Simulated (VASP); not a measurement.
# BaSn (Cmcm) in VASP: settings compared

BaSn is run at these levels: BLYP, PBEsol, LDA; tasks: single point.

All numbers are computed with VASP 6.6.1; they aren't measurements. Logs are shortened: lines on timing, memory, paths and dates and some standing lists are left out, and cuts for length are marked.

## 1. The cell of the first run

The structure is orthorhombic, space group Cmcm (No. 63). Conventional cell: a = 5.310 Å, b = 12.485 Å, c = 4.650 Å, α = 90.00°, β = 90.00°, γ = 90.00°. Ba (site symmetry m2m) has 7 Sn at 3.60 to 3.71 Å and 8 Ba at 4.03 to 4.65 Å within 4.7 Å. Within 3.9 Å of Sn (site symmetry m2m) lie 2 Sn at 2.99 Å and 7 Ba at 3.60 to 3.71 Å.

## 2. Single point, BLYP

The input, INCAR:

```
PREC     = Accurate       # precision mode
ENCUT    = 520            # plane-wave cutoff, eV
EDIFF    = 1E-6           # SCF threshold, eV
ISMEAR   = 1              # smearing method
SIGMA    = 0.1            # smearing width, eV
LREAL    = False          # projectors in reciprocal space
LASPH    = True           # aspherical terms in the spheres
NELM     = 80             # most SCF steps
ALGO     = Normal         # electronic algorithm
ISIF     = 2              # what is computed and relaxed
LWAVE    = False          # write WAVECAR
LCHARG   = False          # write CHGCAR
GGA      = B5             # functional
ALDAX    = 1.0          
AGGAX    = 1.0          
AGGAC    = 1.0          
ALDAC    = 0.0          
NBANDS   = 32             # bands
```

The input, KPOINTS:

```
Automatic mesh
0
Gamma
  5 5 6
```

The input, POSCAR:

```
BaSn
1.0
    2.6550000000     -6.2425000000      0.0000000000
    2.6550000000      6.2425000000      0.0000000000
    0.0000000000      0.0000000000      4.6500000000
Ba Sn
2 2
Direct
    0.8680000000      0.1320000000      0.2500000000
    0.1320000000      0.8680000000      0.7500000000
    0.5750000000      0.4250000000      0.2500000000
    0.4250000000      0.5750000000      0.7500000000
```

Potentials or basis: VASP PAW PBE potentials, release 64 (Ba_sv, Sn_d).

Started as:

```
> cat potpaw_PBE.64/Ba_sv/POTCAR potpaw_PBE.64/Sn_d/POTCAR > POTCAR
> mpirun -np 1 vasp_std > vasp.out
```

OUTCAR:

```text
PREC = Accurate
   ENCUT = 520
   EDIFF = 1E-6
   ISMEAR = 1
   LREAL = False
   LASPH = True
   NELM = 80
   ISIF = 2
   GGA = B5

 ion  position               nearest neighbor table
   1  0.868  0.132  0.250-   4 3.60   4 3.60   4 3.60   4 3.60   3 3.66   3 3.71   3 3.71   2 4.03
                             2 4.03   2 4.60   2 4.60   2 4.60   2 4.60
   2  0.132  0.868  0.750-   3 3.60   3 3.60   3 3.60   3 3.60   4 3.66   4 3.71   4 3.71   1 4.03
                             1 4.03   1 4.60   1 4.60   1 4.60   1 4.60
   3  0.575  0.425  0.250-   4 2.99   4 2.99   2 3.60   2 3.60   2 3.60   2 3.60   1 3.66   1 3.71
                             1 3.71
   4  0.425  0.575  0.750-   3 2.99   3 2.99   1 3.60   1 3.60   1 3.60   1 3.60   2 3.66   2 3.71
                             2 3.71

  LATTYP: Found a base centered orthorhombic cell.
 ALAT       =     5.3100000000
 B/A-ratio  =     2.3512241055
 C/A-ratio  =     0.8757062147

  Lattice vectors:

 A1 = (   2.6550000000,  -6.2425000000,   0.0000000000)
 A2 = (   2.6550000000,   6.2425000000,   0.0000000000)
 A3 = (   0.0000000000,   0.0000000000,   4.6500000000)

Analysis of symmetry for initial positions (statically):
=====================================================================
 Subroutine PRICEL returns:
 Original cell was already a primitive cell.

 Routine SETGRP: Setting up the symmetry group for a
 base centered orthorhombic supercell.

 Subroutine GETGRP returns: Found  8 space group operations
 (whereof  4 operations were pure point group operations)
 out of a pool of  8 trial point group operations.

The static configuration has the point symmetry C_2h.
 The point group associated with its full space group is D_2h.

Analysis of symmetry for dynamics (positions and initial velocities):
=====================================================================
 Subroutine PRICEL returns:
 Original cell was already a primitive cell.

 Routine SETGRP: Setting up the symmetry group for a
 base centered orthorhombic supercell.

 Subroutine GETGRP returns: Found  8 space group operations
 (whereof  4 operations were pure point group operations)
 out of a pool of  8 trial point group operations.

The dynamic configuration has the point symmetry C_2h.
 The point group associated with its full space group is D_2h.

 Subroutine INISYM returns: Found  8 space group operations
 (whereof  4 operations are pure point group operations),
 and found     1 'primitive' translations

----------------------------------------------------------------------------------------

                                     Primitive cell

  volume of cell :     154.1367

  direct lattice vectors                    reciprocal lattice vectors
     2.655000000 -6.242500000  0.000000000     0.188323917 -0.080096115  0.000000000
     2.655000000  6.242500000  0.000000000     0.188323917  0.080096115  0.000000000
     0.000000000  0.000000000  4.650000000     0.000000000  0.000000000  0.215053763

  length of vectors
     6.783644393  6.783644393  4.650000000     0.204649177  0.204649177  0.215053763

  position of ions in fractional coordinates (direct lattice)
     0.868000000  0.132000000  0.250000000
     0.132000000  0.868000000  0.750000000
     0.575000000  0.425000000  0.250000000
     0.425000000  0.575000000  0.750000000

  ion indices of the primitive-cell ions
   primitive index   ion index
                 1           1
                 2           2
                 3           3
                 4           4

----------------------------------------------------------------------------------------

 KPOINTS: Automatic mesh

Automatic generation of k-mesh.
 Grid dimensions read from file:
 generate k-points for:    5    5    6

 Generating k-lattice:

  Cartesian coordinates                     Fractional coordinates (reciprocal lattice)
     0.037664783 -0.016019223  0.000000000     0.200000000 -0.000000000  0.000000000
     0.037664783  0.016019223  0.000000000    -0.000000000  0.200000000  0.000000000
     0.000000000  0.000000000  0.035842294     0.000000000  0.000000000  0.166666667

  Length of vectors
     0.040929835  0.040929835  0.035842294

  Shift w.r.t. Gamma in fractional coordinates (k-lattice)
     0.000000000  0.000000000  0.000000000

 Subroutine IBZKPT returns following result:
 ===========================================

 Found     36 irreducible k-points:

 Following reciprocal coordinates:
            Coordinates               Weight
  0.000000  0.000000  0.000000      1.000000
  0.200000 -0.000000  0.000000      4.000000
  0.400000  0.000000  0.000000      4.000000
  0.200000  0.200000  0.000000      2.000000
  0.400000  0.200000  0.000000      4.000000
 -0.400000  0.200000  0.000000      4.000000
[... 16 lines left out ...]
  0.400000  0.200000  0.333333      8.000000
 -0.400000  0.200000  0.333333      8.000000
 [... further k-points ...]
   k-points           NKPTS =     36   k-points in BZ     NKDIM =     36   number of bands    NBANDS=     32
   number of dos      NEDOS =    301   number of ions     NIONS =      4
   total plane-waves  NPLWV =  90000
   dimension x,y,z NGX =    50 NGY =   50 NGZ =   36
   dimension x,y,z NGXF=   100 NGYF=  100 NGZF=   72
   ions per type =               2   2
   NGX,Y,Z   is equivalent  to a cutoff of  12.25, 12.25, 12.87 a.u.
   NGXF,Y,Z  is equivalent  to a cutoff of  24.51, 24.51, 25.74 a.u.
 SYSTEM =  unknown system
   PREC   = accura    normal or accurate (medium, high low for compatibility)
   ISTART =      0    job   : 0-new  1-cont  2-samecut
   ICHARG =      2    charge: 1-file 2-atom 10-const
   ISPIN  =      1    spin polarized calculation?
   LNONCOLLINEAR =      F non collinear calculations
   LSORBIT =      F    spin-orbit coupling
   LASPH  =      T    aspherical Exc in radial PAW
   ENCUT  =  520.0 eV  38.22 Ry    6.18 a.u.  12.61 12.61  8.65*2*pi/ulx,y,z
   NELM   =     80;   NELMIN=  2; NELMDL= -5     # of ELM steps
   EDIFF  = 0.1E-05   stopping-criterion for ELM
   LREAL  =      F    real-space projection
   EDIFFG = 0.1E-04   stopping-criterion for IOM
   NSW    =      0    number of steps for IOM
   IBRION =     -1    ionic relax: 0-MD 1-quasi-New 2-CG
   NFREE  =      0    steps in history (QN), initial steepest desc. (CG)
   ISIF   =      2    stress and relaxation
   ISYM   =      2    0-nonsym 1-usesym 2-fastsym
   POTIM  = 0.5000    time-step for ionic-motion
   TEBEG  =    0.0;   TEEND  =   0.0 temperature during run
   PSTRESS=    0.0 pullay stress
   NELECT =      48.0000    total number of electrons
   NUPDOWN=      -1.0000    fix difference up-down
   EMIN   =  10.00;   EMAX   =-10.00  energy-range for DOS
   EFERMI =   0.00;   METHOD = LEGACY
   ISMEAR =     1;   SIGMA  =   0.10  broadening in eV -4-tet -1-fermi 0-gaus
   EFERMI_NEDOS =   21; number of points for ismear=-14 and -15
   IALGO  =     38    algorithm
   IMIX   =      4    mixing-type and parameters
     AMIX     =   0.40;   BMIX     =  1.00
     AMIX_MAG =   1.60;   BMIX_MAG =  1.00
  volume/ion in A,a.u.               =      38.53       260.04
  Fermi-wavevector in a.u.,A,eV,Ry     =   1.109651  2.096937 16.753211  1.231326
  Thomas-Fermi vector in A             =   2.246194
   LORBIT       =      0    0 simple, 1 ext, 2 COOP (PROOUT), +10 PAW based schemes
   GGA     = B5    functional components
   LHFCALC =     F    Hartree Fock is set to
   AEXX    =    0.0000 exact exchange contribution
   IVDW    =     0    specifies the selected vdW correction
   LEPSILON=     F    determine dielectric tensor
   LRPA    =     F    only Hartree local field effects (RPA)
 non-spin polarized calculation
 Methfessel and Paxton  Order N= 1 SIGMA  =   0.10
  energy-cutoff  :      520.00
  volume of cell :      154.14
 maximum number of plane-waves:      4176
   NGX = 25   NGY = 25   NGZ = 17

 number of electron      47.9999994 magnetization

 Free energy of the ion-electron system (eV)
  ---------------------------------------------------
  ext. energy  EPLUGINS =         0.00000000
  ---------------------------------------------------
  free energy    TOTEN  =       -11.49519178 eV

  energy without entropy =      -11.49799196  energy(sigma->0) =      -11.49612517

 E-fermi :   4.9235     XC(G=0):  -8.2544

 val. band max:        4.8691981555   @ k =   0.4000   0.4000   0.0000
 cond. band min:       4.9301042418   @ k =  -0.2000   0.2000   0.1667
 fundamental gap:      0.0609060863
 Fermi energy:         4.9234896353

 k-point     1 :       0.0000    0.0000    0.0000
  band No.  band energies     occupation
      1     -23.6832      2.00000
      2     -23.6161      2.00000
      3     -16.2571      2.00000
      4     -16.1628      2.00000
      5     -16.0835      2.00000
      6     -16.0834      2.00000
[... 24 lines left out ...]
     31       7.6540      0.00000
     32       8.0003      0.00000

 k-point     2 :       0.2000   -0.0000    0.0000
  band No.  band energies     occupation
      1     -23.6794      2.00000
      2     -23.6186      2.00000
      3     -16.2570      2.00000
      4     -16.1638      2.00000
      5     -16.0842      2.00000
      6     -16.0831      2.00000
[... 24 lines left out ...]
     31       8.2334      0.00000
     32       8.4913      0.00000

 k-point     3 :       0.4000    0.0000    0.0000
  band No.  band energies     occupation
      1     -23.6725      2.00000
      2     -23.6234      2.00000
      3     -16.2569      2.00000
      4     -16.1654      2.00000
      5     -16.0855      2.00000
      6     -16.0827      2.00000
[... 24 lines left out ...]
     31       8.1298      0.00000
     32       8.3643      0.00000

 k-point     4 :       0.2000    0.2000    0.0000
  band No.  band energies     occupation
      1     -23.6744      2.00000
      2     -23.6215      2.00000
      3     -16.2569      2.00000
      4     -16.1652      2.00000
      5     -16.0855      2.00000
      6     -16.0827      2.00000
[... 654 lines left out ...]
     31       8.2543      0.00000
     32       8.5294      0.00000

 k-point    23 :       0.4000    0.2000    0.3333
  band No.  band energies     occupation
      1     -23.6524      2.00000
      2     -23.6313      2.00000
      3     -16.2258      2.00000
      4     -16.1365      2.00000
      5     -16.1088      2.00000
      6     -16.0773      2.00000
[... 24 lines left out ...]
     31       8.4837      0.00000
     32       8.9459      0.00000

 k-point    24 :      -0.4000    0.2000    0.3333
  band No.  band energies     occupation
      1     -23.6538      2.00000
      2     -23.6313      2.00000
      3     -16.2255      2.00000
      4     -16.1366      2.00000
      5     -16.1087      2.00000
      6     -16.0794      2.00000
[... 24 lines left out ...]
     31       8.3065      0.00000
     32       8.7745      0.00000

 [... further k-points ...]
[... 5 lines left out ...]
  --------------------------------------------------------------------------------------
  -------------------------------------------------------------------------------------
  Total        3.4201294      3.3180016      4.0067577      0.0000000      0.0000000      0.0000000
  in kB       35.5506131     34.4890433     41.6483345      0.0000000      0.0000000      0.0000000
  external PRESSURE =      37.2293303 kB  Pullay stress =       0.0000000 kB

 VOLUME and BASIS-vectors are now :
 -----------------------------------------------------------------------------
  energy-cutoff  :      520.00
  volume of cell :      154.14
      direct lattice vectors                 reciprocal lattice vectors
     2.655000000 -6.242500000  0.000000000     0.188323917 -0.080096115  0.000000000
     2.655000000  6.242500000  0.000000000     0.188323917  0.080096115  0.000000000
     0.000000000  0.000000000  4.650000000     0.000000000  0.000000000  0.215053763

 POSITION                                       TOTAL-FORCE (eV/Angst)
 -----------------------------------------------------------------------------------
      2.65500     -4.59448      1.16250         0.000000      0.254811      0.000000
      2.65500      4.59448      3.48750         0.000000     -0.254811     -0.000000
      2.65500     -0.93638      1.16250         0.000000     -0.133706     -0.000000
      2.65500      0.93638      3.48750         0.000000      0.133706     -0.000000
 -----------------------------------------------------------------------------------
    total drift:                                0.000000      0.000000     -0.000000

  FREE ENERGIE OF THE ION-ELECTRON SYSTEM (eV)
  ---------------------------------------------------
  free  energy   TOTEN  =       -11.4951917817 eV

  energy  without entropy=      -11.4979919563  energy(sigma->0) =      -11.49612517
```

Wall time 3 min (1 thread of Intel Xeon Platinum 8259CL at 2.50GHz (Skylake/Cascade Lake), shared host); peak memory 0.38 GiB.

Results:

```yaml
Free_energy: -11.4952 eV
Pressure: 3.7 GPa
Largest_force: 0.255 eV/Å
Band_gap_on_the_k_mesh: zero (bands 24 and 25 overlap by 0.26 eV)
```

Forces in eV/Å, atoms in the order of the input:
```
Ba   0.000  0.255  0.000
Ba   0.000 -0.255  0.000
Sn   0.000 -0.134  0.000
Sn   0.000  0.134  0.000
```

Stress tensor (GPa, compression positive):
```
3.56 0.00 0.00
0.00 3.45 0.00
0.00 0.00 4.16
```

Levels at points of the mesh, in eV from the Fermi level:
```csv
k point,band 22,band 23,band 24,band 25,band 26,band 27
"(0.00, 0.00, 0.00)",-1.50,-1.09,-0.30,0.56,1.11,1.60
"(0.00, 0.00, 0.50)",-2.19,-1.52,-1.52,0.08,0.08,2.47
```

Caveat: the cell stands under pressure; the PAW data sets were made with another functional, which shifts forces and pressure a little; spin-orbit coupling is left out, which moves the levels of the heavy elements.

[end of part 1 of 2]
